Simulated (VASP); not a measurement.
# Sr2H3I (P-3m1) in VASP: further runs, part 2 of 2

VASP 6.6.1. Earlier steps stand in the parts before.

## (3) Relaxation of cell and atoms, PBEsol

This run uses another cell than the first one, of 19.96 Å³/atom.

INCAR reads:

```
PREC = Accurate ; ENCUT = 600
EDIFF = 1E-6 ; ISMEAR = 0
SIGMA = 0.02 ; LREAL = False
LASPH = True ; NELM = 100
ALGO = Normal ; ISIF = 3
LWAVE = False ; LCHARG = False
GGA = PS ; IBRION = 2
NSW = 100 ; EDIFFG = -0.005
```

KPOINTS reads:

```
regular mesh
0
Gamma
  6 6 4
```

POSCAR reads:

```
Sr2H3I
1.0
    4.2427287671      0.0000000000      0.0000000000
   -2.1213643835      3.6743108937      0.0000000000
    0.0000000000      0.0000000000      7.6827474300
Sr H I
2 3 1
Direct
    0.6666666700      0.3333333300      0.6786552900
    0.3333333300      0.6666666700      0.3213447100
    0.0000000000      0.0000000000      0.5000000000
    0.6666666700      0.3333333300      0.3572515000
    0.3333333300      0.6666666700      0.6427485000
    0.0000000000      0.0000000000      0.0000000000
```

Potentials or basis: VASP PAW PBE potentials, release 64 (Sr_sv, H, I).

Run with:

```
$ cat potpaw_PBE.64/Sr_sv/POTCAR potpaw_PBE.64/H/POTCAR potpaw_PBE.64/I/POTCAR > POTCAR
$ mpirun -np 1 vasp_std > vasp.out
```

OUTCAR:

```text
PREC = Accurate
   ENCUT = 600
   EDIFF = 1E-6
   ISMEAR = 0
   LREAL = False
   LASPH = True
   NELM = 100
   ISIF = 3
   GGA = PS
   IBRION = 2
   NSW = 100
   EDIFFG = -0.005

 ion  position               nearest neighbor table
   1  0.667  0.333  0.679-   5 2.47   5 2.47   5 2.47   4 2.47   3 2.81   3 2.81   3 2.81   6 3.48
                             6 3.48   6 3.48   2 3.68   2 3.68   2 3.68
   2  0.333  0.667  0.321-   4 2.47   4 2.47   4 2.47   5 2.47   3 2.81   3 2.81   3 2.81   6 3.48
                             6 3.48   6 3.48   1 3.68   1 3.68   1 3.68
   3  0.000  0.000  0.500-   1 2.81   2 2.81   2 2.81   1 2.81   1 2.81   2 2.81
   4  0.667  0.333  0.357-   2 2.47   2 2.47   2 2.47   1 2.47
   5  0.333  0.667  0.643-   1 2.47   1 2.47   1 2.47   2 2.47
   6  0.000  0.000  0.000-   1 3.48   2 3.48   2 3.48   1 3.48   1 3.48   2 3.48

  LATTYP: Found a hexagonal cell.
 ALAT       =     4.2427287671
 C/A-ratio  =     1.8108033418

  Lattice vectors:

 A1 = (   4.2427287671,   0.0000000000,   0.0000000000)
 A2 = (  -2.1213643835,   3.6743108937,   0.0000000000)
 A3 = (   0.0000000000,   0.0000000000,   7.6827474300)

Analysis of symmetry for initial positions (statically):
=====================================================================
 Subroutine PRICEL returns:
 Original cell was already a primitive cell.

 Routine SETGRP: Setting up the symmetry group for a
 hexagonal supercell.

 Subroutine GETGRP returns: Found 12 space group operations
 (whereof 12 operations were pure point group operations)
 out of a pool of 24 trial point group operations.

The static configuration has the point symmetry D_3d.

Analysis of symmetry for dynamics (positions and initial velocities):
=====================================================================
 Subroutine PRICEL returns:
 Original cell was already a primitive cell.

 Routine SETGRP: Setting up the symmetry group for a
 hexagonal supercell.

 Subroutine GETGRP returns: Found 12 space group operations
 (whereof 12 operations were pure point group operations)
 out of a pool of 24 trial point group operations.

The dynamic configuration has the point symmetry D_3d.

 Subroutine INISYM returns: Found 12 space group operations
 (whereof 12 operations are pure point group operations),
 and found     1 'primitive' translations

----------------------------------------------------------------------------------------

                                     Primitive cell

  volume of cell :     119.7672

  direct lattice vectors                    reciprocal lattice vectors
     4.242728767  0.000000000  0.000000000     0.235697367  0.136079938  0.000000000
    -2.121364384  3.674310894  0.000000000     0.000000000  0.272159877  0.000000000
     0.000000000  0.000000000  7.682747430     0.000000000  0.000000000  0.130161769

  length of vectors
     4.242728767  4.242728767  7.682747430     0.272159877  0.272159877  0.130161769

  position of ions in fractional coordinates (direct lattice)
     0.666666670  0.333333330  0.678655290
     0.333333330  0.666666670  0.321344710
     0.000000000  0.000000000  0.500000000
     0.666666670  0.333333330  0.357251500
     0.333333330  0.666666670  0.642748500
     0.000000000  0.000000000  0.000000000

[... 38 lines left out ...]
  0.166667 -0.000000  0.000000      6.000000
  0.333333 -0.000000  0.000000      6.000000
  0.500000 -0.000000  0.000000      3.000000
  0.166667  0.166667  0.000000      6.000000
  0.333333  0.166667  0.000000     12.000000
[... 16 lines left out ...]
  0.333333  0.166667  0.500000     12.000000
  0.333333  0.333333  0.500000      2.000000
   k-points           NKPTS =     24   k-points in BZ     NKDIM =     24   number of bands    NBANDS=     19
   number of dos      NEDOS =    301   number of ions     NIONS =      6
   total plane-waves  NPLWV =  82944
   dimension x,y,z NGX =    36 NGY =   36 NGZ =   64
   dimension x,y,z NGXF=    72 NGYF=   72 NGZF=  128
   ions per type =               2   3   1
   NGX,Y,Z   is equivalent  to a cutoff of  14.11, 14.11, 13.85 a.u.
   NGXF,Y,Z  is equivalent  to a cutoff of  28.21, 28.21, 27.70 a.u.
 SYSTEM =  unknown system
   PREC   = accura    normal or accurate (medium, high low for compatibility)
   ISTART =      0    job   : 0-new  1-cont  2-samecut
   ICHARG =      2    charge: 1-file 2-atom 10-const
   ISPIN  =      1    spin polarized calculation?
   LNONCOLLINEAR =      F non collinear calculations
   LSORBIT =      F    spin-orbit coupling
   LASPH  =      T    aspherical Exc in radial PAW
   ENCUT  =  600.0 eV  44.10 Ry    6.64 a.u.   8.47  8.47 15.34*2*pi/ulx,y,z
   NELM   =    100;   NELMIN=  2; NELMDL= -5     # of ELM steps
   EDIFF  = 0.1E-05   stopping-criterion for ELM
   LREAL  =      F    real-space projection
   EDIFFG = -.5E-02   stopping-criterion for IOM
   NSW    =    100    number of steps for IOM
   IBRION =      2    ionic relax: 0-MD 1-quasi-New 2-CG
   NFREE  =      1    steps in history (QN), initial steepest desc. (CG)
   ISIF   =      3    stress and relaxation
   ISYM   =      2    0-nonsym 1-usesym 2-fastsym
   POTIM  = 0.5000    time-step for ionic-motion
   TEBEG  =    0.0;   TEEND  =   0.0 temperature during run
   PSTRESS=    0.0 pullay stress
   NELECT =      30.0000    total number of electrons
   NUPDOWN=      -1.0000    fix difference up-down
   EMIN   =  10.00;   EMAX   =-10.00  energy-range for DOS
   EFERMI =   0.00;   METHOD = LEGACY
   ISMEAR =     0;   SIGMA  =   0.02  broadening in eV -4-tet -1-fermi 0-gaus
   EFERMI_NEDOS =   21; number of points for ismear=-14 and -15
   IALGO  =     38    algorithm
   IMIX   =      4    mixing-type and parameters
     AMIX     =   0.40;   BMIX     =  1.00
     AMIX_MAG =   1.60;   BMIX_MAG =  1.00
  volume/ion in A,a.u.               =      19.96       134.70
  Fermi-wavevector in a.u.,A,eV,Ry     =   1.031975  1.950151 14.489840  1.064973
  Thomas-Fermi vector in A             =   2.166150
   LORBIT       =      0    0 simple, 1 ext, 2 COOP (PROOUT), +10 PAW based schemes
   GGA     = PS    functional components
   LHFCALC =     F    Hartree Fock is set to
   AEXX    =    0.0000 exact exchange contribution
   IVDW    =     0    specifies the selected vdW correction
   LEPSILON=     F    determine dielectric tensor
   LRPA    =     F    only Hartree local field effects (RPA)
 conjugate gradient relaxation of ions
 non-spin polarized calculation
 Gauss-broadening in eV      SIGMA  =   0.02
  energy-cutoff  :      600.00
  volume of cell :      119.77
 maximum number of plane-waves:      4050
 NGX is ok and might be reduce to    36
   NGX = 17   NGY = 17   NGZ = 31

--------------------------------------- Ionic step        1  -------------------------------------------

 number of electron      30.0000001 magnetization

 Free energy of the ion-electron system (eV)
  ---------------------------------------------------
  ext. energy  EPLUGINS =         0.00000000
  ---------------------------------------------------
  free energy    TOTEN  =       -20.62083500 eV

  energy without entropy =      -20.62083500  energy(sigma->0) =      -20.62083500

------------------------ aborting loop because EDIFF is reached ----------------------------------------

  FORCE on cell =-STRESS in cart. coord.  units (eV):
  Direction    XX          YY          ZZ          XY          YZ          ZX
  --------------------------------------------------------------------------------------
  -------------------------------------------------------------------------------------
  Total       -1.1908203     -1.1908203     -1.2372098     -0.0000000      0.0000000     -0.0000000
  in kB      -15.9301210    -15.9301210    -16.5506943     -0.0000000      0.0000000     -0.0000000
  external PRESSURE =     -16.1369787 kB  Pullay stress =       0.0000000 kB
[... 101 lines left out ...]
  FREE ENERGIE OF THE ION-ELECTRON SYSTEM (eV)
  ---------------------------------------------------
  free  energy   TOTEN  =       -20.6501295343 eV

  energy  without entropy=      -20.6501295343  energy(sigma->0) =      -20.65012953

[... ionic steps 4 to 7 ...]

--------------------------------------- Ionic step        8  -------------------------------------------

 number of electron      30.0000001 magnetization

------------------------ aborting loop because EDIFF is reached ----------------------------------------
[... 75 lines left out ...]
--------------------------------------- Ionic step       10  -------------------------------------------

 number of electron      30.0000001 magnetization

 Free energy of the ion-electron system (eV)
  ---------------------------------------------------
  ext. energy  EPLUGINS =         0.00000000
  ---------------------------------------------------
  free energy    TOTEN  =       -20.65130425 eV

  energy without entropy =      -20.65130425  energy(sigma->0) =      -20.65130425

 E-fermi :   3.5602     XC(G=0):  -9.1146

 val. band max:        3.4531951988   @ k =   0.0000   0.0000   0.5000
 cond. band min:       5.3416405018   @ k =   0.5000  -0.0000   0.5000
 fundamental gap:      1.8884453030
 Fermi energy:         3.5601662224

 k-point     1 :       0.0000    0.0000    0.0000
  band No.  band energies     occupation
      1     -31.6417      2.00000
      2     -31.5816      2.00000
      3     -14.0567      2.00000
      4     -13.6022      2.00000
      5     -13.6022      2.00000
      6     -13.5936      2.00000
[... 550 lines left out ...]
  FREE ENERGIE OF THE ION-ELECTRON SYSTEM (eV)
  ---------------------------------------------------
  free  energy   TOTEN  =       -20.6513042507 eV

  energy  without entropy=      -20.6513042507  energy(sigma->0) =      -20.65130425

 reached required accuracy - stopping structural energy minimisation
```

Wall time 3.9 min (1 thread of Intel Xeon Platinum 8488C (Sapphire Rapids), shared host); peak memory 0.32 GiB.

What came out:

| Property | Result |
| --- | --- |
| Free energy | -20.6513 eV |
| Relaxed volume | 18.98 Å³/atom |
| Relaxed cell | a = 4.179 Å, b = 4.179 Å, c = 7.531 Å, α = 90.00°, β = 90.00°, γ = 120.00° |
| Space group after relaxing (to 0.1 Å) | P-3m1 (No. 164) |
| Energy gained by relaxing | 5.1 meV/atom |
| Ionic steps | 10 |
| Pressure after relaxing | 0.0 GPa |
| Largest force after relaxing | 0.003 eV/Å |
| Band gap on the k mesh | 1.89 eV (least direct gap 2.48 eV) |

Forces in eV/Å, atoms in the order of the input:
```
Sr   0.000  0.000  0.003
Sr   0.000  0.000 -0.003
H    0.000  0.000  0.000
H    0.000  0.000  0.003
H    0.000  0.000 -0.003
I    0.000  0.000  0.000
```

The path:
```
step  energy change (eV)  largest force (eV/Å)  pressure (GPa)  volume (Å³)
   1              0.0000                0.0207           -1.61       119.77
   2             -0.0248                0.0549           -0.66       116.32
   3             -0.0293                0.0806           -0.02       114.30
   4             -0.0293                0.0819            0.00       114.19
   5             -0.0299                0.0433            0.00       114.13
   6             -0.0302                0.0186            0.00       114.04
   7             -0.0303                0.0170            0.00       114.04
   8             -0.0304                0.0127           -0.01       114.05
   9             -0.0305                0.0080           -0.01       114.00
  10             -0.0305                0.0031            0.03       113.88
```

Final structure:
```
CELL_PARAMETERS angstrom
4.17872 0.00000 0.00000
-2.08936 3.61888 0.00000
0.00000 0.00000 7.53091
ATOMIC_POSITIONS crystal
Sr 0.66667 0.33333 0.68015
Sr 0.33333 0.66667 0.31985
H 0.00000 0.00000 0.50000
H 0.66667 0.33333 0.35559
H 0.33333 0.66667 0.64441
I 0.00000 0.00000 0.00000
```

Caveat: the PAW data sets were made with another functional, which shifts forces and pressure a little; spin-orbit coupling is left out, which moves the levels of the heavy elements. A k mesh can miss the band edges.

## (4) Single point, PBEsol

This run uses another cell than the first one, of 19.96 Å³/atom.

INCAR reads:

```
SYSTEM = Sr2H3I
PREC     = Accurate       ! precision mode
ENCUT    = 520            ! plane-wave cutoff, eV
EDIFF    = 1E-6           ! SCF threshold, eV
ISMEAR   = 0              ! smearing method
SIGMA    = 0.1            ! smearing width, eV
LREAL    = .False.        ! projectors in reciprocal space
LASPH    = .True.         ! aspherical terms in the spheres
NELM     = 100            ! most SCF steps
ALGO     = Normal         ! electronic algorithm
ISIF     = 2              ! what is computed and relaxed
LWAVE    = .False.        ! write WAVECAR
LCHARG   = .False.        ! write CHGCAR
GGA      = PS             ! functional
NBANDS   = 24             ! bands
```

KPOINTS reads:

```
Automatic mesh
0
Gamma
  6 6 4
  0 0 0
```

POSCAR is that of step 3.

Run with:

```
$ cat potpaw_PBE.64/Sr_sv/POTCAR potpaw_PBE.64/H/POTCAR potpaw_PBE.64/I/POTCAR > POTCAR
$ mpirun -np 1 vasp_std > vasp.out
```

Wall time 42 s (1 thread of Intel Xeon Platinum 8488C (Sapphire Rapids), shared host); peak memory 0.27 GiB.

Results (log left out):

| Property | Result |
| --- | --- |
| Free energy | -20.6204 eV |
| Pressure | -1.6 GPa |
| Largest force | 0.021 eV/Å |
| Band gap on the k mesh | 1.85 eV (least direct gap 2.43 eV) |

Forces in eV/Å, atoms in the order of the input:
```
Sr   0.000  0.000  0.013
Sr   0.000  0.000 -0.013
H    0.000  0.000  0.000
H    0.000  0.000  0.021
H    0.000  0.000 -0.021
I    0.000  0.000  0.000
```

Levels at points of the mesh, in eV from the valence-band top:
```tsv
k point	band 11	band 12	band 13	band 14	band 15	band 16	band 17	band 18	band 19	band 20
(0.00, 0.00, 0.00)	-4.80	-2.49	-2.47	-2.47	-0.11	2.66	2.74	2.74	2.82	2.82
(0.50, 0.00, 0.00)	-3.92	-3.02	-3.01	-2.75	-2.75	2.38	3.11	3.27	3.34	4.22
(0.00, 0.00, 0.50)	-3.41	-3.13	-2.48	-2.48	0.00	2.43	2.52	2.52	3.36	3.36
(0.50, 0.00, 0.50)	-3.97	-3.20	-3.01	-2.90	-2.46	1.98	2.45	2.91	3.67	4.71
```

Caveat: the PAW data sets were made with another functional, which shifts forces and pressure a little; spin-orbit coupling is left out, which moves the levels of the heavy elements. A k mesh can miss the band edges.

## (5) Summary

```csv
task,cell,cutoff (eV),smearing,gap on the mesh (eV),pressure (GPa),largest force (eV/Å)
single point,"a = 4.175, b = 4.175, c = 7.525 Å, angles 90.0, 90.0, 120.0°, 6 atoms",520,gaussian 0.02 eV,1.89,0.1,0.02
relaxation of cell and atoms,"relaxed from a = 4.243, b = 4.243, c = 7.683 Å, angles 90.0, 90.0, 120.0°, 6 atoms",600,gaussian 0.02 eV,1.89,0.0,-
single point,"a = 4.243, b = 4.243, c = 7.683 Å, angles 90.0, 90.0, 120.0°, 6 atoms",520,gaussian 0.1 eV,1.85,-1.6,0.02
```

Alike in all rows: level PBEsol; potentials or basis VASP PAW PBE potentials, release 64 (Sr_sv, H, I); no spin polarisation; k mesh 6 × 6 × 4.

Caveats: the PAW data sets were made with another functional, which shifts forces and pressure a little; spin-orbit coupling is left out, which moves the levels of the heavy elements.

Absolute energies hang on the potentials; compare differences alone.
